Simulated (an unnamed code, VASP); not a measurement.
**BaS in two plane-wave programs**

Aim: how closely do two programs agree when they are given the same cell, functional and k mesh? The cell is taken from a series of VASP runs on this material, whose earlier steps may have relaxed, scaled or displaced it; both programs get it as it stands.

Main program and level: unnamed code; plane waves, with VASP 6.6.1 beside it; relaxation of cell and atoms at PBEsol with D3(BJ).

### 1. Set-up

Symmetry: Fm-3m, No. 225, cubic system. The conventional cell has a = 6.289 Å, b = 6.289 Å, c = 6.289 Å, α = 90.00°, β = 90.00°, γ = 90.00°. Nearest to Ba lie 6 S at 3.14 Å. Nearest to S lie 6 Ba at 3.14 Å. Farther neighbours and most contacts between anions are not listed.

### 2. The unnamed code: relaxation of cell and atoms, PBEsol with D3(BJ)

The unnamed code runs on its default PAW (the set named soft_2) files.

The relaxed volume is the usual yardstick between codes: its relative difference is about their pressure difference at one cell divided by the bulk modulus.

The input, input.yaml:

```yaml
crystal:
  lattice:
    - [0.0, 3.1445315789, 3.1445315789]
    - [3.1445315789, 0.0, 3.1445315789]
    - [3.1445315789, 3.1445315789, 0.0]
  atoms:
    - { symbol: Ba, position: [0.0, 0.0, 0.0] }
    - { symbol: S, position: [0.5, 0.5, 0.5] }
hamiltonian:
  xc: pbesol
  pseudopotentials: { kind: paw }
  dispersion: d3bj
kpoints:
  mp_grid: { grid: [6, 6, 6] }
scf:
  occupations: { method: gaussian, width: 0.03 }
relax:
  f_tol: 0.01
  max_steps: 60
  cell: { stress_tol: 0.05 }
output:
  forces: true
  stress: true
  write_density: true
  write_potential: true
  elf: true
  volumetric_format: npy
```

Command:

```sh
$ dft run input.yaml --threads 4 --pin off --max-ram 9216MiB --backend cpu --events-out ev --progress --plain --runs-dir out
```

Numbers of over 12 decimals in the logs are rounded to 6 here.

Output:

```text
Engine: dft, x86_64-unknown-linux-gnu
Pseudopotentials: kind: paw
Pseudopotential: Ba, paw, valence charge 10, recommended cutoff 420 eV (normal), Ba.paw
Pseudopotential: S, paw, valence charge 6, recommended cutoff 420 eV (normal), S.paw
Functional definition: PBEsol
  exchange = pbesol_x
  correlation = pbesol_c
Crystal: 2 atoms, lattice volume = 62.187 Å³
Basis set: ecut = 420 eV, 1243 PW (Γ), exchange–correlation on 60×60×60 points (8 copies of the dense FFT grid, shifted against one another)
Bands: 12, of which v1, the nominal top of the filled ones, is band 8 counted from 1 (7 counted from 0)
Symmetry: 48 space group operations
Space group: Fm-3m (ITA 225), of the structure as read, at distance tolerance 4.0e-5 Å
k-points: 16 of 216
Non-local potential: Ba, projectors of the file, l = 0: 3, l = 1: 2, l = 2: 2, l = 3: 2
Non-local potential: S, projectors of the file, l = 0: 2, l = 1: 2, l = 2: 2
PAW form: soft (Blöchl's): semilocal exchange-correlation on the pseudo side does not see the compensation charge
PAW frozen core: Ba, regenerated for the run's functional, and the local potential with it (the file was generated under x = pbe(κ = 0.804, μ = 0.219515), c = pbe(β = 0.066725))
PAW frozen core: S, regenerated for the run's functional, and the local potential with it (the file was generated under x = pbe(κ = 0.804, μ = 0.219515), c = pbe(β = 0.066725))
PAW one-centre angular grid: Ba, 194 points (default); XC on 64 Gauss nodes
PAW one-centre angular grid: S, 110 points (default); XC on 64 Gauss nodes
Initial density: superposition of atomic densities (neutral atoms: chi_scale 0, normalization atom), corrected by the library's trained network
Initial wavefunctions: pseudopotential atomic-orbital guess
Functional: x = pbesol(κ = 0.804, μ = 0.123457), c = pbesol(β = 0.046)
SCF iter   1: F=—  HF=-6752.433775 eV  |F-HF|=—  |Δ(HF+E_count)|=         —  Δρ=4.58e-3  dr2=2.82e-2  ethr=1.77e-3  ⟨swp⟩=9.3  Hψ=1559  notcnv=0
preconditioner: auto → none  [insulator: Δε(μ)=1.871 eV  Ē_g=11.902 eV  σ=0.030 eV  W_gap=1.00  n_scr=14 (ndim 8)  ℏωp=17.6 eV  f_vac=0.000  D(μ)=0.00/eV (n_scr^D=0)  ε∞_Penn≈3.2]
SCF iter   2: F=—  HF=-6752.425985 eV  |F-HF|=—  |Δ(HF+E_count)|=   7.79e-3  Δρ=1.76e-3  dr2=2.65e-3  ethr=1.77e-4  ⟨swp⟩=3.1  Hψ=496  notcnv=0
SCF iter   3: F=—  HF=-6752.425191 eV  |F-HF|=—  |Δ(HF+E_count)|=   7.94e-4  Δρ=5.78e-4  dr2=1.77e-4  ethr=1.65e-5  ⟨swp⟩=2.0  Hψ=296  notcnv=0
SCF iter   4: F=—  HF=-6752.425205 eV  |F-HF|=—  |Δ(HF+E_count)|=   1.44e-5  Δρ=7.38e-5  dr2=2.46e-6  ethr=1.10e-6  ⟨swp⟩=2.0  Hψ=299  notcnv=0
SCF iter   5: F=—  HF=-6752.425192 eV  |F-HF|=—  |Δ(HF+E_count)|=   1.32e-5  Δρ=2.51e-5  dr2=7.11e-7  ethr=1.54e-8  ⟨swp⟩=2.4  Hψ=305  notcnv=0
SCF iter   6: F=-6752.425192 eV  HF=-6752.425192 eV  |F-HF|=2.49e-8  |Δ(HF+E_count)|=   2.16e-7  Δρ=5.55e-6  dr2=3.70e-8  ethr=6.25e-10  ⟨swp⟩=6.9  Hψ=1165  notcnv=0
SCF 1 converged in 6 iterations: F = -6752.425192 eV  dr2 = 3.70e-8
  greatest PAW one-centre occupation: 0.955 electrons in one spin orbital (limit 2), on the Ba atom at site 0 (counted from 0), in its partial waves of l = 0
relax step   1: F+E_penalty+E_count = -6752.42519153 eV  Δ(F+E_penalty+E_count) = +0.000e0 eV  max|allowed force component| = 2.597e-30 eV/Å  Δτ_max = 0.0000 Å  P = -0.733 GPa  Ω = 62.187 Å³  (6 SCF iters, dr2 threshold 1.00e-7 eV, accepted)
[...]
relax step   2: F+E_penalty+E_count = -6752.42693268 eV  Δ(F+E_penalty+E_count) = -1.741e-3 eV  max|allowed force component| = 1.627e-30 eV/Å  Δτ_max = 0.0000 Å  P = +0.334 GPa  Ω = 60.871 Å³  energy of the carried Pulay correction = +1.727e-5 eV  (4 SCF iters, dr2 threshold 2.00e-7 eV, accepted)
[...]
relax step   3: F+E_penalty+E_count = -6752.42733677 eV  Δ(F+E_penalty+E_count) = -4.041e-4 eV  max|allowed force component| = 8.710e-31 eV/Å  Δτ_max = 0.0000 Å  P = -0.009 GPa  Ω = 61.277 Å³  energy of the carried Pulay correction = +1.190e-5 eV  (4 SCF iters, dr2 threshold 2.00e-7 eV, accepted)
[...]
relax step   4: F+E_penalty+E_count = -6752.42732562 eV  Δ(F+E_penalty+E_count) = +1.115e-5 eV  max|allowed force component| = 1.216e-30 eV/Å  Δτ_max = 0.0000 Å  P = -0.009 GPa  Ω = 61.277 Å³  stress off target by 8.93e-3 GPa  SCF on the basis re-selected at this cell (its energy is not comparable with the rows above)  (6 SCF iters)
basis re-selected at this cell: Δ(F+E_penalty+E_count) = +1.115e-5 eV, ΔP = -0.000 GPa vs the last step (what re-selecting the basis moved, of the pressure what is left beyond the Pulay correction that the steps carried, after the strain that the cell walked since its last selection, with what the two solves' SCF thresholds leave and, on support functions, any second-order correction that the steps lacked; it is no m [...]
SCF converged after 6 iterations
Free energy (F): -6752.427326 eV
Harris-Foulkes:  -6752.427326 eV  (|F-HF|=1.82e-12)
Internal energy: -6752.427326 eV  (E = F + TS)
E sigma→0 (E₀):  -6752.427326 eV
Fermi energy:    7.260703 eV
--- Per-component energies (eV) ---
  E_band       = -41.901159
  E_kinetic    = 277.641203
  E_local      = -379.441266  (includes V_loc(G=0)·N_el)
  E_nonlocal   = 86.911388
  E_hartree    = 120.080792
  E_xc         = -264.673378
  E_vxc        = -225.164935  (∫ρ·V_xc dr)
  E_paw        = -5724.719383  (= ΣΔE_a)
  E_vpaw       = -42.009135  (= ΣTr[D̂ρ^β])
  E_aug_tail   = -0.000000  (compensation charges beyond the density's cutoff)
  E_ewald      = -867.798934
  E_disp       = -0.641130  (pairwise vdW)
  E_core_change = 0.213382  (= ΣΔE_core)
  E_smearing   = -0.000000  (= −TS)
  E_closure    = 0.000000  (closes the sum)
  Σ components = -6752.427326   (vs F -6752.427326, Δ=0.00e0)
--- Forces (eV/Å), atoms counted from 1 ---
  atom   1  Ba    -0.00000000    -0.00000000    -0.00000000
  atom   2  S      0.00000000    -0.00000000     0.00000000
  max |Σ_I F_I| component: 2.24e-30 eV/Å
--- Stress (GPa, compression-positive) ---
       -0.008930      -0.000000      -0.000000
       -0.000000      -0.008930      -0.000000
       -0.000000      -0.000000      -0.008930
  P = ⅓ Tr σ = -0.0089 GPa (-0.089 kbar)
--- Band table (eV; the first three rows and the last of 16) ---
  k-point 0: bands = [... 4 lower, -4.0922, 6.2741, 6.2741, 6.2741, 10.0891, 10.1621, 10.1621, 10.1621]
  k-point 1: bands = [... 4 lower, -3.4017, 5.5912, 5.9118, 5.9118, 10.1609, 10.5790, 10.5790, 11.1039]
  k-point 2: bands = [... 4 lower, -2.7568, 4.6277, 5.3571, 5.3571, 10.6914, 11.7134, 11.7134, 12.6097]
  k-point 15: bands = [... 4 lower, -3.3902, 5.3498, 5.8743, 5.9695, 9.3910, 11.8191, 12.7706, 13.5523]
--- Relaxed structure (3 steps of the walk, 3 accepted, 1 SCFs on fresh bases) ---
  F+E_penalty+E_count = -6752.42732562 eV   max|allowed force component| = 1.216e-30 eV/Å   (the final SCF, on the basis selected at the relaxed cell)
  cell:  # Å, volume = 61.2768 Å³
    - [0, 3.129119, 3.129119]
    - [3.129119, 0, 3.129119]
    - [3.129119, 3.129119, 0]
  atoms:
    - { symbol: Ba, position: [0, 0, 0] }
    - { symbol: S, position: [0.5, 0.5, 0.5] }
```

It took 8.6 s on 4 threads of Intel Xeon Platinum 8259CL at 2.50GHz (Skylake/Cascade Lake), shared host; peak memory 0.42 GiB.

### 3. VASP: relaxation of cell and atoms, PBEsol with D3(BJ)

The same cell, functional, mesh and smearing now go to VASP, with its own data sets and cutoff.

Lines of VASP's logs that name or quote its potential files are left out.

The input, INCAR:

```
SYSTEM = BaS
PREC = Accurate
ENCUT = 450
EDIFF = 1E-06
NELM = 100
ISMEAR = 0
SIGMA = 0.03
LREAL = .FALSE.
ALGO = Normal
GGA = PS
IVDW = 12
NBANDS = 14
LORBIT = 11
LWAVE = .FALSE.
LCHARG = .FALSE.
KPAR = 2
IBRION = 2
NSW = 50
ISIF = 3
EDIFFG = -0.01
```

The input, POSCAR:

```
BaS
1.0
    0.0000000000      3.1445315789      3.1445315789
    3.1445315789      0.0000000000      3.1445315789
    3.1445315789      3.1445315789      0.0000000000
Ba S
1 1
Direct
    0.0000000000      0.0000000000      0.0000000000
    0.5000000000      0.5000000000      0.5000000000
```

The input, KPOINTS:

```
Automatic mesh
0
Gamma
6 6 6
0 0 0
```

Potentials, in the order of the species: Ba_sv and S (PBE family, release 64).

Command:

```sh
$ mpirun -np 2 vasp_std
```

Output:

```text
[banner, memory and clock lines left out]
running    2 mpi-ranks, on    1 nodes
 distrk:  each k-point on    1 cores,    2 groups
 distr:  one band on    1 cores,    1 groups

 POSCAR found type information on POSCAR BaS
 POSCAR found :  2 types and       2 ions
|                                                                             |
|               ----> ADVICE to this user running VASP <----                  |
|                                                                             |
|     You enforced a specific xc type in the INCAR file but a different       |
|     [... a line on the potential file left out ...]
|     I HOPE YOU KNOW WHAT YOU ARE DOING!                                     |
|                                                                             |

 LDA part: xc-table for (Slater+PW92), standard interpolation
 POSCAR, INCAR and KPOINTS ok, starting setup
 FFT: planning ... GRIDC
 FFT: planning ... GRID_SOFT
 FFT: planning ... GRID
 WAVECAR not read
 entering main loop
       N       E                     dE             d eps       ncg     rms          rms(c)
DAV:   1     0.748529598699E+02    0.74853E+02   -0.64565E+03   448   0.898E+02
DAV:   2    -0.679476816828E+01   -0.81648E+02   -0.74441E+02   610   0.168E+02
DAV:   3    -0.110458873905E+02   -0.42511E+01   -0.42205E+01   584   0.408E+01
DAV:   4    -0.111289590836E+02   -0.83072E-01   -0.83045E-01   600   0.592E+00
DAV:   5    -0.111305596403E+02   -0.16006E-02   -0.16005E-02   604   0.666E-01    0.495E+00
DAV:   6    -0.107114226064E+02    0.41914E+00   -0.65420E-01   544   0.483E+00    0.343E+00
DAV:   7    -0.107025587960E+02    0.88638E-02   -0.16260E-01   578   0.222E+00    0.181E+00
DAV:   8    -0.107069662717E+02   -0.44075E-02   -0.20235E-02   496   0.933E-01    0.193E-01
DAV:   9    -0.107064821249E+02    0.48415E-03   -0.36674E-03   562   0.397E-01    0.110E-01
DAV:  10    -0.107068574618E+02   -0.37534E-03   -0.49810E-04   504   0.163E-01    0.328E-02
DAV:  11    -0.107068614424E+02   -0.39805E-05   -0.77164E-05   580   0.585E-02    0.102E-02
DAV:  12    -0.107068626706E+02   -0.12282E-05   -0.64867E-06   516   0.160E-02    0.994E-03
DAV:  13    -0.107068624928E+02    0.17774E-06   -0.35862E-07   398   0.421E-03
   1 F= -.11337823E+02 E0= -.11337823E+02  d E =-.113378E+02
 curvature:   0.00 expect dE= 0.000E+00 dE for cont linesearch  0.000E+00
 trial: gam= 0.00000 g(F)=  0.582E-61 g(S)=  0.892E-09 ort = 0.000E+00 (trialstep = 0.100E+01)
 search vector abs. value=  0.992E-09
 reached required accuracy - stopping structural energy minimisation
```

Parts of OUTCAR (step 3):

```text
ion  position               nearest neighbor table
   1  0.000  0.000  0.000-   2 3.14   2 3.14   2 3.14   2 3.14   2 3.14   2 3.14
   2  0.500  0.500  0.500-   1 3.14   1 3.14   1 3.14   1 3.14   1 3.14   1 3.14

  LATTYP: Found a face centered cubic cell.
 ALAT       =     6.2890631578

 Subroutine GETGRP returns: Found 48 space group operations
 (whereof 48 operations were pure point group operations)

The static configuration has the point symmetry O_h .

 Found     16 irreducible k-points:

   k-points           NKPTS =     16   k-points in BZ     NKDIM =     16   number of bands    NBANDS=     14

   dimension x,y,z NGX =    32 NGY =   32 NGZ =   32
   dimension x,y,z NGXF=    64 NGYF=   64 NGZF=   64

   ENCUT  =  450.0 eV  33.07 Ry    5.75 a.u.   7.69  7.69  7.69*2*pi/ulx,y,z

   NELECT =      16.0000    total number of electrons

 k-points in reciprocal lattice and weights: Automatic mesh
   0.00000000  0.00000000  0.00000000       0.005
   0.16666667  0.00000000  0.00000000       0.037
   0.33333333  0.00000000  0.00000000       0.037
   0.50000000  0.00000000  0.00000000       0.019
   0.16666667  0.16666667  0.00000000       0.028
   0.33333333  0.16666667  0.00000000       0.111
   0.50000000  0.16666667  0.00000000       0.111
  -0.33333333  0.16666667  0.00000000       0.111
  -0.16666667  0.16666667  0.00000000       0.056
[...]
-0.33333333  0.33333333  0.16666667       0.111
  -0.33333333  0.50000000  0.16666667       0.056

 average (electrostatic) potential at core
       1 -36.2025       2 -87.5780

 E-fermi :   1.7555

 k-point     1 :       0.0000    0.0000    0.0000
  band No.  band energies     occupation
    ...
      4      -9.3396      2.00000
      5      -8.8343      2.00000
      6       1.5929      2.00000
      7       1.5929      2.00000
      8       1.5929      2.00000
      9       5.2289      0.00000
     10       5.3721      0.00000
     11       5.3721      0.00000
     12       5.3721      0.00000
     13       6.3782      0.00000
    ...

 k-point     2 :       0.1667    0.0000    0.0000
  band No.  band energies     occupation
    ...
      4      -9.3510      2.00000
      5      -8.2077      2.00000
      6       0.8807      2.00000
      7       1.2067      2.00000
      8       1.2067      2.00000
      9       5.4184      0.00000
     10       5.8082      0.00000
     11       5.8082      0.00000
     12       6.2527      0.00000
     13       7.2264      0.00000
    ...

 k-point     3 :       0.3333    0.0000    0.0000
  band No.  band energies     occupation
    ...
      4      -9.3734      2.00000
      5      -7.5799      2.00000
      6      -0.1084      2.00000
      7       0.6261      2.00000
      8       0.6261      2.00000
      9       6.0030      0.00000
     10       6.9753      0.00000
     11       6.9753      0.00000
     12       7.7497      0.00000
     13       9.1174      0.00000
    ...

 Edisp (eV)   -0.63096

  Total       0.00011     0.00011     0.00011    -0.00000     0.00000    -0.00000
  in kB       0.00286     0.00286     0.00286    -0.00000     0.00000    -0.00000
  external pressure =        0.00 kB  Pullay stress =        0.00 kB

  energy-cutoff  :      450.00
  volume of cell :       62.19
      direct lattice vectors                 reciprocal lattice vectors
     0.000000000  3.144531579  3.144531579    -0.159006195  0.159006195  0.159006195
     3.144531579  0.000000000  3.144531579     0.159006195 -0.159006195  0.159006195
     3.144531579  3.144531579  0.000000000     0.159006195  0.159006195 -0.159006195

 POSITION                                       TOTAL-FORCE (eV/Angst)
 -----------------------------------------------------------------------------------
      0.00000      0.00000      0.00000        -0.000000     -0.000000      0.000000
      3.14453      3.14453      3.14453         0.000000      0.000000     -0.000000
 -----------------------------------------------------------------------------------
    total drift:                                0.000000     -0.000000     -0.000000

  FREE ENERGIE OF THE ION-ELECTRON SYSTEM (eV)
  ---------------------------------------------------
  free  energy   TOTEN  =       -11.3378225616 eV

  energy  without entropy=      -11.3378225616  energy(sigma->0) =      -11.33782256

 reached required accuracy - stopping structural energy minimisation

 total charge
# of ion       s       p       d       tot
------------------------------------------
    1        2.010   5.608   0.307   7.925
    2        1.318   2.417   0.000   3.735
--------------------------------------------------
tot          3.328   8.025   0.307  11.660

[... 3 further parts left out ...]
```

CONTCAR:

```
BaS
   1.00000000000000
     0.0000000000000000    3.1445315789000001    3.1445315789000001
     3.1445315789000001    0.0000000000000000    3.1445315789000001
     3.1445315789000001    3.1445315789000001    0.0000000000000000
  Ba              S
     1     1
Direct
     0.0000000000000000    0.0000000000000000    0.0000000000000000
     0.5000000000000000    0.5000000000000000    0.5000000000000000
```

Harder data sets than Ba_sv exist (the GW ones), and pressures, volumes and forces can shift noticeably with them.

### 4. Differences

Known differences besides the potentials themselves: both relaxations stop at a tolerance, which leaves soft axes loose, and VASP keeps its plane-wave basis; the cutoff is 420 eV in the unnamed code and 450 eV in VASP; the unnamed code makes its cores anew for this functional, VASP keeps those of its PBE data sets; VASP leaves aspherical gradient terms in its spheres out (LASPH is not set), the unnamed code keeps them; the unnamed code adds a Pulay correction to the stress that steers its cell, VASP none. Total energies have different zeros and are not compared.

The two programs side by side:

| quantity | unnamed code | VASP | difference |
| --- | --- | --- | --- |
| volume (Å³) | 61.28 | 62.19 | -1.46 % |
| edge a after relaxation, in the typed setting (Å) | 4.425 | 4.447 | -0.49 % |

The walks stopped with -0.01 GPa left in the unnamed code and 0.00 GPa in VASP; each walk ends within a tolerance, so the volume difference is uncertain by about these residues over the bulk modulus, most in soft cells.

A further unnamed-code single point at VASP's end cell gives -0.73 GPa where VASP has 0.00 GPa.

### 5. Outcome

| Property | Result |
| --- | --- |
| difference in volume (relaxation of cell and atoms, PBEsol with D3(BJ)) | -1.5 % |

**Reading.** The difference in volume is -1.5 % (relaxation of cell and atoms, PBEsol with D3(BJ)), beyond the 1.2 % picked in this series as the mark of a large difference, as far as the stopping tolerances let one tell. A pressure difference of -0.73 GPa at VASP's end cell goes with -1.5 % of volume. Such differences can come from data sets, numerical settings and the points named under the comparisons, not from the functional's error against experiment.

[Lines on the potential files, build, host, timing and source positions are cut from VASP's logs without a mark.]

[Logs are printed without paths, hosts, clocks, repeated set-up lines and the standing remarks that a program may print on its own settings, such as how far it seeks lower states.]

[Hosts, paths, dates, database ids (printed as entryN), source tags and the programs' standing remarks are cut or masked in the printed files.]
